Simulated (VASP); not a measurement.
# Sc3SnB (Pm-3m) in VASP: further runs, part 3 of 3

VASP 6.6.1. Earlier steps stand in the parts before.

## (5) Relaxation of cell and atoms, PBEsol

This run uses another cell than the first one, of 19.10 Å³/atom.

The input, INCAR:

```
SYSTEM = Sc3SnB
PREC = Accurate ; ENCUT = 600
EDIFF = 1E-7 ; ISMEAR = 1
SIGMA = 0.01 ; LREAL = .FALSE.
LASPH = .TRUE. ; NELM = 100
ALGO = Normal ; ISIF = 3
LWAVE = .FALSE. ; LCHARG = .FALSE.
GGA = PS ; IBRION = 2
NSW = 100 ; EDIFFG = -0.01
```

The input, KPOINTS:

```
Automatic mesh
0
Gamma
  4 4 4
  0.5 0.5 0.5
```

The input, POSCAR:

```
Sc3SnB
1.0
    4.5710000000      0.0000000000      0.0000000000
    0.0000000000      4.5710000000      0.0000000000
    0.0000000000      0.0000000000      4.5710000000
Sc Sn B
3 1 1
Direct
    0.0000000000      0.5000000000      0.5000000000
    0.5000000000      0.0000000000      0.5000000000
    0.5000000000      0.5000000000      0.0000000000
    0.0000000000      0.0000000000      0.0000000000
    0.5000000000      0.5000000000      0.5000000000
```

Potentials or basis: VASP PAW PBE potentials, release 64 (Sc_sv, Sn_d, B).

Launch:

```console
$ cat potpaw_PBE.64/Sc_sv/POTCAR potpaw_PBE.64/Sn_d/POTCAR potpaw_PBE.64/B/POTCAR > POTCAR
$ mpirun -np 1 vasp_std > vasp.out
```

OUTCAR:

```text
SYSTEM = Sc3SnB
   PREC = Accurate
   ENCUT = 600
   EDIFF = 1E-7
   ISMEAR = 1
   LREAL = .FALSE.
   LASPH = .TRUE.
   NELM = 100
   ISIF = 3
   GGA = PS
   IBRION = 2
   NSW = 100
   EDIFFG = -0.01

 ion  position               nearest neighbor table
   1  0.000  0.500  0.500-   5 2.29   5 2.29   4 3.23   2 3.23   3 3.23   4 3.23   2 3.23   4 3.23
                             4 3.23   2 3.23   3 3.23   3 3.23   3 3.23   2 3.23
   2  0.500  0.000  0.500-   5 2.29   5 2.29   4 3.23   1 3.23   3 3.23   4 3.23   1 3.23   3 3.23
                             3 3.23   3 3.23   1 3.23   4 3.23   4 3.23   1 3.23
   3  0.500  0.500  0.000-   5 2.29   5 2.29   4 3.23   1 3.23   1 3.23   2 3.23   2 3.23   2 3.23
                             4 3.23   2 3.23   1 3.23   4 3.23   1 3.23   4 3.23
   4  0.000  0.000  0.000-   1 3.23   2 3.23   3 3.23   1 3.23   2 3.23   1 3.23   3 3.23   1 3.23
                             2 3.23   3 3.23   2 3.23   3 3.23
   5  0.500  0.500  0.500-   1 2.29   2 2.29   3 2.29   3 2.29   2 2.29   1 2.29

  LATTYP: Found a simple cubic cell.
 ALAT       =     4.5710000000

  Lattice vectors:

 A1 = (   4.5710000000,   0.0000000000,   0.0000000000)
 A2 = (   0.0000000000,   4.5710000000,   0.0000000000)
 A3 = (   0.0000000000,   0.0000000000,   4.5710000000)

Analysis of symmetry for initial positions (statically):
=====================================================================
 Subroutine PRICEL returns:
 Original cell was already a primitive cell.

 Routine SETGRP: Setting up the symmetry group for a
 simple cubic supercell.

 Subroutine GETGRP returns: Found 48 space group operations
 (whereof 48 operations were pure point group operations)
 out of a pool of 48 trial point group operations.

The static configuration has the point symmetry O_h .

Analysis of symmetry for dynamics (positions and initial velocities):
=====================================================================
 Subroutine PRICEL returns:
 Original cell was already a primitive cell.

 Routine SETGRP: Setting up the symmetry group for a
 simple cubic supercell.

 Subroutine GETGRP returns: Found 48 space group operations
 (whereof 48 operations were pure point group operations)
 out of a pool of 48 trial point group operations.

The dynamic configuration has the point symmetry O_h .

 Subroutine INISYM returns: Found 48 space group operations
 (whereof 48 operations are pure point group operations),
 and found     1 'primitive' translations

----------------------------------------------------------------------------------------

                                     Primitive cell

  volume of cell :      95.5067

  direct lattice vectors                    reciprocal lattice vectors
     4.571000000  0.000000000  0.000000000     0.218770510  0.000000000  0.000000000
     0.000000000  4.571000000  0.000000000     0.000000000  0.218770510  0.000000000
     0.000000000  0.000000000  4.571000000     0.000000000  0.000000000  0.218770510

  length of vectors
     4.571000000  4.571000000  4.571000000     0.218770510  0.218770510  0.218770510

  position of ions in fractional coordinates (direct lattice)
     0.000000000  0.500000000  0.500000000
     0.500000000  0.000000000  0.500000000
     0.500000000  0.500000000  0.000000000
     0.000000000  0.000000000  0.000000000
     0.500000000  0.500000000  0.500000000

  ion indices of the primitive-cell ions
   primitive index   ion index
                 1           1
                 2           2
                 3           3
                 4           4
                 5           5

----------------------------------------------------------------------------------------

 KPOINTS: Automatic mesh

Automatic generation of k-mesh.
 Grid dimensions read from file:
 generate k-points for:    4    4    4

 Generating k-lattice:

  Cartesian coordinates                     Fractional coordinates (reciprocal lattice)
     0.054692627  0.000000000  0.000000000     0.250000000  0.000000000  0.000000000
     0.000000000  0.054692627  0.000000000     0.000000000  0.250000000  0.000000000
     0.000000000  0.000000000  0.054692627     0.000000000  0.000000000  0.250000000

  Length of vectors
     0.054692627  0.054692627  0.054692627

  Shift w.r.t. Gamma in fractional coordinates (k-lattice)
     0.500000000  0.500000000  0.500000000

 Subroutine IBZKPT returns following result:
 ===========================================

 Found      4 irreducible k-points:

 Following reciprocal coordinates:
            Coordinates               Weight
  0.125000  0.125000  0.125000      8.000000
  0.375000  0.125000  0.125000     24.000000
  0.375000  0.375000  0.125000     24.000000
  0.375000  0.375000  0.375000      8.000000
   k-points           NKPTS =      4   k-points in BZ     NKDIM =      4   number of bands    NBANDS=     30
   number of dos      NEDOS =    301   number of ions     NIONS =      5
   total plane-waves  NPLWV =  64000
   dimension x,y,z NGX =    40 NGY =   40 NGZ =   40
   dimension x,y,z NGXF=    80 NGYF=   80 NGZF=   80
   ions per type =               3   1   1
   NGX,Y,Z   is equivalent  to a cutoff of  14.55, 14.55, 14.55 a.u.
   NGXF,Y,Z  is equivalent  to a cutoff of  29.10, 29.10, 29.10 a.u.
 SYSTEM =  Sc3SnB
   PREC   = accura    normal or accurate (medium, high low for compatibility)
   ISTART =      0    job   : 0-new  1-cont  2-samecut
   ICHARG =      2    charge: 1-file 2-atom 10-const
   ISPIN  =      1    spin polarized calculation?
   LNONCOLLINEAR =      F non collinear calculations
   LSORBIT =      F    spin-orbit coupling
   LASPH  =      T    aspherical Exc in radial PAW
   ENCUT  =  600.0 eV  44.10 Ry    6.64 a.u.   9.13  9.13  9.13*2*pi/ulx,y,z
   NELM   =    100;   NELMIN=  2; NELMDL= -5     # of ELM steps
   EDIFF  = 0.1E-06   stopping-criterion for ELM
   LREAL  =      F    real-space projection
   EDIFFG = -.1E-01   stopping-criterion for IOM
   NSW    =    100    number of steps for IOM
   IBRION =      2    ionic relax: 0-MD 1-quasi-New 2-CG
   NFREE  =      1    steps in history (QN), initial steepest desc. (CG)
   ISIF   =      3    stress and relaxation
   ISYM   =      2    0-nonsym 1-usesym 2-fastsym
   POTIM  = 0.5000    time-step for ionic-motion
   TEBEG  =    0.0;   TEEND  =   0.0 temperature during run
   PSTRESS=    0.0 pullay stress
   NELECT =      50.0000    total number of electrons
   NUPDOWN=      -1.0000    fix difference up-down
   EMIN   =  10.00;   EMAX   =-10.00  energy-range for DOS
   EFERMI =   0.00;   METHOD = LEGACY
   ISMEAR =     1;   SIGMA  =   0.01  broadening in eV -4-tet -1-fermi 0-gaus
   EFERMI_NEDOS =   21; number of points for ismear=-14 and -15
   IALGO  =     38    algorithm
   IMIX   =      4    mixing-type and parameters
     AMIX     =   0.40;   BMIX     =  1.00
     AMIX_MAG =   1.60;   BMIX_MAG =  1.00
  volume/ion in A,a.u.               =      19.10       128.90
  Fermi-wavevector in a.u.,A,eV,Ry     =   1.319432  2.493365 23.686386  1.740900
  Thomas-Fermi vector in A             =   2.449330
   LORBIT       =      0    0 simple, 1 ext, 2 COOP (PROOUT), +10 PAW based schemes
   GGA     = PS    functional components
   LHFCALC =     F    Hartree Fock is set to
   AEXX    =    0.0000 exact exchange contribution
   IVDW    =     0    specifies the selected vdW correction
   LEPSILON=     F    determine dielectric tensor
   LRPA    =     F    only Hartree local field effects (RPA)
 conjugate gradient relaxation of ions
 non-spin polarized calculation
 Methfessel and Paxton  Order N= 1 SIGMA  =   0.01
  energy-cutoff  :      600.00
  volume of cell :       95.51
 maximum number of plane-waves:      3193
 NGX is ok and might be reduce to    40
   NGX = 19   NGY = 19   NGZ = 19

--------------------------------------- Ionic step        1  -------------------------------------------

 number of electron      50.0000000 magnetization

 Free energy of the ion-electron system (eV)
  ---------------------------------------------------
  ext. energy  EPLUGINS =         0.00000000
  ---------------------------------------------------
  free energy    TOTEN  =       -34.28188390 eV

  energy without entropy =      -34.28188390  energy(sigma->0) =      -34.28188390

------------------------ aborting loop because EDIFF is reached ----------------------------------------

  FORCE on cell =-STRESS in cart. coord.  units (eV):
  Direction    XX          YY          ZZ          XY          YZ          ZX
  --------------------------------------------------------------------------------------
  -------------------------------------------------------------------------------------
  Total        1.1972295      1.1972295      1.1972295      0.0000000      0.0000000     -0.0000000
  in kB       20.0841899     20.0841899     20.0841899      0.0000000      0.0000000     -0.0000000
  external PRESSURE =      20.0841899 kB  Pullay stress =       0.0000000 kB
[... 63 lines left out ...]
  energy  without entropy=      -34.2904017567  energy(sigma->0) =      -34.29040176

--------------------------------------- Ionic step        3  -------------------------------------------

 number of electron      49.9999985 magnetization

 Free energy of the ion-electron system (eV)
  ---------------------------------------------------
  ext. energy  EPLUGINS =         0.00000000
  ---------------------------------------------------
  free energy    TOTEN  =       -34.29461219 eV

  energy without entropy =      -34.29475714  energy(sigma->0) =      -34.29466051

 E-fermi :   5.1908     XC(G=0): -10.6594

 val. band max:        5.1823437820   @ k =   0.1250   0.1250   0.1250
 cond. band min:       5.4790299464   @ k =   0.1250   0.1250   0.1250
 fundamental gap:      0.2966861643
 Fermi energy:         5.1907625906

 k-point     1 :       0.1250    0.1250    0.1250
  band No.  band energies     occupation
      1     -43.5390      2.00000
      2     -43.4819      2.00000
      3     -43.4819      2.00000
      4     -22.4398      2.00000
      5     -22.4105      2.00000
      6     -22.4105      2.00000
[... 153 lines left out ...]
  FREE ENERGIE OF THE ION-ELECTRON SYSTEM (eV)
  ---------------------------------------------------
  free  energy   TOTEN  =       -34.2946121892 eV

  energy  without entropy=      -34.2947571368  energy(sigma->0) =      -34.29466051

 reached required accuracy - stopping structural energy minimisation
```

Wall time 77 s (1 thread of Intel Xeon Platinum 8259CL at 2.50GHz (Skylake/Cascade Lake), shared host); peak memory 0.25 GiB.

What came out:

```yaml
Free_energy: -34.2946 eV
Relaxed_volume: 19.52 Å³/atom
Relaxed_cell: a = 4.604 Å, b = 4.604 Å, c = 4.604 Å, α = 90.00°, β = 90.00°, γ = 90.00°
Space_group_after_relaxing_to_0.1_Å: Pm-3m (No. 221)
Energy_gained_by_relaxing: 2.5 meV/atom
Ionic_steps: 3
Pressure_after_relaxing: 0.0 GPa
Band_gap_on_the_k_mesh: 0.30 eV
```

Step by step:
```csv
step,energy change (eV),largest force (eV/Å),pressure (GPa),volume (Å³)
1,0.0000,0.0000,2.01,95.51
2,-0.0085,0.0000,-1.10,98.85
3,-0.0127,0.0000,0.00,97.60
```

Final structure:
```xyz
5
Lattice="4.6042 0.0000 0.0000 0.0000 4.6042 0.0000 0.0000 0.0000 4.6042" Properties=species:S:1:pos:R:3 pbc="T T T"
Sc    0.0000    2.3021    2.3021
Sc    2.3021    0.0000    2.3021
Sc    2.3021    2.3021    0.0000
Sn    0.0000    0.0000    0.0000
B     2.3021    2.3021    2.3021
```

Caveat: the PAW data sets were made with another functional, which shifts forces and pressure a little; spin-orbit coupling is left out, which moves the levels of the heavy elements; a shifted mesh leaves out Γ, where band edges can lie. Zero-point motion and thermal expansion aren't in these numbers.

## (6) Summary

```tsv
task	level	potentials or basis	cell	cutoff (eV)	gap on the mesh (eV)	pressure (GPa)
single point	PBEsol+D3(BJ)	VASP PAW PBE potentials, release 64 (Sc_sv, Sn_d, B)	a = 4.545 Å, 5 atoms	520	0.30	0.1
single point	LDA	VASP PAW LDA potentials, release 64 (Sc_sv, Sn_d, B)	a = 4.551 Å, 5 atoms	520	0.29	0.3
single point	PBEsol	VASP PAW PBE potentials, release 64 (Sc_sv, Sn_d, B)	a = 4.601 Å, 5 atoms	520	0.30	0.1
relaxation of cell and atoms	PBEsol	VASP PAW PBE potentials, release 64 (Sc_sv, Sn_d, B)	relaxed from a = 4.571 Å, 5 atoms	600	0.30	0.0
```

Alike in all rows: no spin polarisation; k mesh 4 × 4 × 4, shifted; smearing methfessel-paxton 0.01 eV.

Caveats: spin-orbit coupling is left out, which moves the levels of the heavy elements; a shifted mesh leaves out Γ, where band edges can lie; the PAW data sets were made with another functional, which shifts forces and pressure a little (at least some runs).

Total energies depend on the potentials used, so only differences within one code and one set of settings carry meaning.
